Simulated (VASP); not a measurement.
# Mo (Im-3m) in VASP: further runs

The runs below take Mo through single point, relaxation of cell and atoms, with LDA, PBE.

Everything below comes from runs of VASP 6.6.1. Logs are shortened: lines on timing, memory, paths and dates and some standing lists are left out, and cuts for length are marked.

### 1 The structure

It takes space group Im-3m (No. 229, cubic). Conventional cell: a = 3.168 Å, b = 3.168 Å, c = 3.168 Å, α = 90.00°, β = 90.00°, γ = 90.00°. Mo (site symmetry m-3m) is surrounded by 8 Mo at 2.74 Å.

### 2 Single point, LDA (grid = ENCUT=400 dk=0.9 cell=4x4x4 ISMEAR=1 SIGMA=0.1 LREAL=Auto EDIFF=1e-06)

File INCAR:

```
SYSTEM = Mo
PREC     = Accurate       ! precision mode
ENCUT    = 400            ! plane-wave cutoff, eV
EDIFF    = 1E-6           ! SCF threshold, eV
ISMEAR   = 1              ! smearing method
SIGMA    = 0.1            ! smearing width, eV
LREAL    = Auto         
LASPH    = .True.         ! aspherical terms in the spheres
NELM     = 120            ! most SCF steps
ALGO     = Fast           ! electronic algorithm
ISIF     = 2              ! what is computed and relaxed
LWAVE    = .False.        ! write WAVECAR
LCHARG   = .False.        ! write CHGCAR
GGA      = CA             ! functional
NBANDS   = 511            ! bands
NCORE    = 2            
KPAR     = 1
```

File KPOINTS:

```
Automatic mesh
0
Gamma
  1 1 1
  0 0 0
```

File POSCAR:

```
Mo
1.0
   -6.3352358876      6.3352358876      6.3352358876
    6.3352358876     -6.3352358876      6.3352358876
    6.3352358876      6.3352358876     -6.3352358876
Mo
64
Direct
    0.0000000000      0.0000000000      0.0000000000
    0.0000000000      0.0000000000      0.2500000000
    0.0000000000      0.0000000000      0.5000000000
    0.0000000000      0.0000000000      0.7500000000
    0.0000000000      0.2500000000      0.0000000000
    0.0000000000      0.2500000000      0.2500000000
    0.0000000000      0.2500000000      0.5000000000
    0.0000000000      0.2500000000      0.7500000000
    0.0000000000      0.5000000000      0.0000000000
    0.0000000000      0.5000000000      0.2500000000
    0.0000000000      0.5000000000      0.5000000000
    0.0000000000      0.5000000000      0.7500000000
    0.0000000000      0.7500000000      0.0000000000
    0.0000000000      0.7500000000      0.2500000000
    0.0000000000      0.7500000000      0.5000000000
    0.0000000000      0.7500000000      0.7500000000
    0.2500000000      0.0000000000      0.0000000000
    0.2500000000      0.0000000000      0.2500000000
    0.2500000000      0.0000000000      0.5000000000
    0.2500000000      0.0000000000      0.7500000000
    0.2500000000      0.2500000000      0.0000000000
    0.2500000000      0.2500000000      0.2500000000
    0.2500000000      0.2500000000      0.5000000000
    0.2500000000      0.2500000000      0.7500000000
    0.2500000000      0.5000000000      0.0000000000
    0.2500000000      0.5000000000      0.2500000000
    0.2500000000      0.5000000000      0.5000000000
    0.2500000000      0.5000000000      0.7500000000
    0.2500000000      0.7500000000      0.0000000000
    0.2500000000      0.7500000000      0.2500000000
    0.2500000000      0.7500000000      0.5000000000
    0.2500000000      0.7500000000      0.7500000000
    0.5000000000      0.0000000000      0.0000000000
    0.5000000000      0.0000000000      0.2500000000
    0.5000000000      0.0000000000      0.5000000000
    0.5000000000      0.0000000000      0.7500000000
    0.5000000000      0.2500000000      0.0000000000
    0.5000000000      0.2500000000      0.2500000000
    0.5000000000      0.2500000000      0.5000000000
    0.5000000000      0.2500000000      0.7500000000
    0.5000000000      0.5000000000      0.0000000000
    0.5000000000      0.5000000000      0.2500000000
    0.5000000000      0.5000000000      0.5000000000
    0.5000000000      0.5000000000      0.7500000000
    0.5000000000      0.7500000000      0.0000000000
    0.5000000000      0.7500000000      0.2500000000
    0.5000000000      0.7500000000      0.5000000000
    0.5000000000      0.7500000000      0.7500000000
    0.7500000000      0.0000000000      0.0000000000
    0.7500000000      0.0000000000      0.2500000000
    0.7500000000      0.0000000000      0.5000000000
    0.7500000000      0.0000000000      0.7500000000
    0.7500000000      0.2500000000      0.0000000000
    0.7500000000      0.2500000000      0.2500000000
    0.7500000000      0.2500000000      0.5000000000
    0.7500000000      0.2500000000      0.7500000000
    0.7500000000      0.5000000000      0.0000000000
    0.7500000000      0.5000000000      0.2500000000
    0.7500000000      0.5000000000      0.5000000000
    0.7500000000      0.5000000000      0.7500000000
    0.7500000000      0.7500000000      0.0000000000
    0.7500000000      0.7500000000      0.2500000000
    0.7500000000      0.7500000000      0.5000000000
    0.7500000000      0.7500000000      0.7500000000
```

Potentials or basis: VASP PAW LDA potentials, release 64 (Mo_sv).

On the command line:

```bash
$ cat potpaw_LDA.64/Mo_sv/POTCAR > POTCAR
$ mpirun -np 4 vasp_std > vasp.out
```

OUTCAR:

```text
SYSTEM = Mo
   PREC = Accurate
   ENCUT = 400
   EDIFF = 1E-6
   ISMEAR = 1
   LREAL = Auto
   LASPH = .True.
   NELM = 120
   ISIF = 2
   GGA = CA

 Found      1 irreducible k-points:

 Following reciprocal coordinates:
            Coordinates               Weight
  0.000000  0.000000  0.000000      1.000000
   k-points           NKPTS =      1   k-points in BZ     NKDIM =      1   number of bands    NBANDS=    512
   number of dos      NEDOS =    301   number of ions     NIONS =     64
   total plane-waves  NPLWV = 373248
   dimension x,y,z NGX =    72 NGY =   72 NGZ =   72
   dimension x,y,z NGXF=   144 NGYF=  144 NGZF=  144
   ions per type =              64
   NGX,Y,Z   is equivalent  to a cutoff of  10.91, 10.91, 10.91 a.u.
   NGXF,Y,Z  is equivalent  to a cutoff of  21.82, 21.82, 21.82 a.u.
 SYSTEM =  Mo
   PREC   = accura    normal or accurate (medium, high low for compatibility)
   ISTART =      0    job   : 0-new  1-cont  2-samecut
   ICHARG =      2    charge: 1-file 2-atom 10-const
   ISPIN  =      1    spin polarized calculation?
   LNONCOLLINEAR =      F non collinear calculations
   LSORBIT =      F    spin-orbit coupling
   LASPH  =      T    aspherical Exc in radial PAW
   ENCUT  =  400.0 eV  29.40 Ry    5.42 a.u.  17.89 17.89 17.89*2*pi/ulx,y,z
   NELM   =    120;   NELMIN=  2; NELMDL= -5     # of ELM steps
   EDIFF  = 0.1E-05   stopping-criterion for ELM
   LREAL  =      T    real-space projection
   EDIFFG = 0.1E-04   stopping-criterion for IOM
   NSW    =      0    number of steps for IOM
   IBRION =     -1    ionic relax: 0-MD 1-quasi-New 2-CG
   NFREE  =      0    steps in history (QN), initial steepest desc. (CG)
   ISIF   =      2    stress and relaxation
   ISYM   =      2    0-nonsym 1-usesym 2-fastsym
   POTIM  = 0.5000    time-step for ionic-motion
   TEBEG  =    0.0;   TEEND  =   0.0 temperature during run
   PSTRESS=    0.0 pullay stress
   NELECT =     896.0000    total number of electrons
   NUPDOWN=      -1.0000    fix difference up-down
   EMIN   =  10.00;   EMAX   =-10.00  energy-range for DOS
   EFERMI =   0.00;   METHOD = LEGACY
   ISMEAR =     1;   SIGMA  =   0.10  broadening in eV -4-tet -1-fermi 0-gaus
   EFERMI_NEDOS =   21; number of points for ismear=-14 and -15
   IALGO  =     68    algorithm
   IMIX   =      4    mixing-type and parameters
     AMIX     =   0.40;   BMIX     =  1.00
     AMIX_MAG =   1.60;   BMIX_MAG =  1.00
  volume/ion in A,a.u.               =      15.89       107.24
  Fermi-wavevector in a.u.,A,eV,Ry     =   1.569380  2.965698 33.510508  2.462953
  Thomas-Fermi vector in A             =   2.671271
   LORBIT       =      0    0 simple, 1 ext, 2 COOP (PROOUT), +10 PAW based schemes
   GGA     = CA    functional components
   LHFCALC =     F    Hartree Fock is set to
   AEXX    =    0.0000 exact exchange contribution
   IVDW    =     0    specifies the selected vdW correction
   LEPSILON=     F    determine dielectric tensor
   LRPA    =     F    only Hartree local field effects (RPA)
 non-spin polarized calculation
 RMM-DIIS sequential band-by-band and
 Methfessel and Paxton  Order N= 1 SIGMA  =   0.10
  energy-cutoff  :      400.00
  volume of cell :     1017.06
 maximum number of plane-waves:     18533
 NGX is ok and might be reduce to    70
   NGX = 35   NGY = 35   NGZ = 35

 number of electron     896.0000369 magnetization

 Free energy of the ion-electron system (eV)
  ---------------------------------------------------
  ext. energy  EPLUGINS =         0.00000000
  ---------------------------------------------------
  free energy    TOTEN  =      -771.76207249 eV

  energy without entropy =     -771.84191271  energy(sigma->0) =     -771.78868590

 E-fermi :  11.7065     XC(G=0): -13.5056

 val. band max:       11.6234061630   @ k =   0.0000   0.0000   0.0000
 cond. band min:      12.5214643190   @ k =   0.0000   0.0000   0.0000
 fundamental gap:      0.8980581560
 Fermi energy:        11.7064750674

 k-point     1 :       0.0000    0.0000    0.0000
  band No.  band energies     occupation
      1     -48.6810      2.00000
      2     -48.5551      2.00000
      3     -48.5551      2.00000
      4     -48.5551      2.00000
      5     -48.5551      2.00000
      6     -48.5551      2.00000
[... 452 lines left out ...]
    459      12.5215     -0.00000
    460      12.5215     -0.00000
 [bands above 460 left out]

------------------------ aborting loop because EDIFF is reached ----------------------------------------

  FORCE on cell =-STRESS in cart. coord.  units (eV):
  Direction    XX          YY          ZZ          XY          YZ          ZX
  --------------------------------------------------------------------------------------
  -------------------------------------------------------------------------------------
  Total      -82.9892359    -82.9892359    -82.9892359      0.0000000     -0.0000000      0.0000000
  in kB     -130.7326265   -130.7326265   -130.7326265      0.0000000     -0.0000000      0.0000000
  external PRESSURE =    -130.7326265 kB  Pullay stress =       0.0000000 kB

 VOLUME and BASIS-vectors are now :
 -----------------------------------------------------------------------------
  energy-cutoff  :      400.00
  volume of cell :     1017.06
      direct lattice vectors                 reciprocal lattice vectors
    -6.335235888  6.335235888  6.335235888     0.000000000  0.078923659  0.078923659
     6.335235888 -6.335235888  6.335235888     0.078923659  0.000000000  0.078923659
     6.335235888  6.335235888 -6.335235888     0.078923659  0.078923659  0.000000000

 POSITION                                       TOTAL-FORCE (eV/Angst)
 -----------------------------------------------------------------------------------
      0.00000      0.00000      0.00000        -0.000000     -0.000000     -0.000000
      1.58381      1.58381     -1.58381        -0.000000     -0.000000     -0.000000
      3.16762      3.16762     -3.16762         0.000000     -0.000000     -0.000000
      4.75143      4.75143     -4.75143         0.000000      0.000000      0.000000
      1.58381     -1.58381      1.58381        -0.000000     -0.000000     -0.000000
      3.16762      0.00000      0.00000        -0.000000     -0.000000     -0.000000
[... 56 lines left out ...]
      3.16762      3.16762      6.33524         0.000000      0.000000     -0.000000
      4.75143      4.75143      4.75143         0.000000      0.000000      0.000000
 -----------------------------------------------------------------------------------
    total drift:                                0.000000      0.000000     -0.000000

  FREE ENERGIE OF THE ION-ELECTRON SYSTEM (eV)
  ---------------------------------------------------
  free  energy   TOTEN  =      -771.7620724911 eV

  energy  without entropy=     -771.8419127079  energy(sigma->0) =     -771.78868590
```

Wall time 7 min (4 MPI ranks of AMD EPYC 7R43 (Zen 3), shared host); peak memory 0.32 GiB.

The run converged, but some of its settings lie outside the range that counts as converged, so its numbers aren't taken as properties of the crystal.

Results:

```yaml
Free_energy: -771.7621 eV
Pressure: -13.1 GPa
```

Caveat: the k mesh is coarse (spacing up to 0.70 Å⁻¹), so the values aren't converged; the mesh shows a gap though the element is a metal.

(Continued in part 2 of 2.)
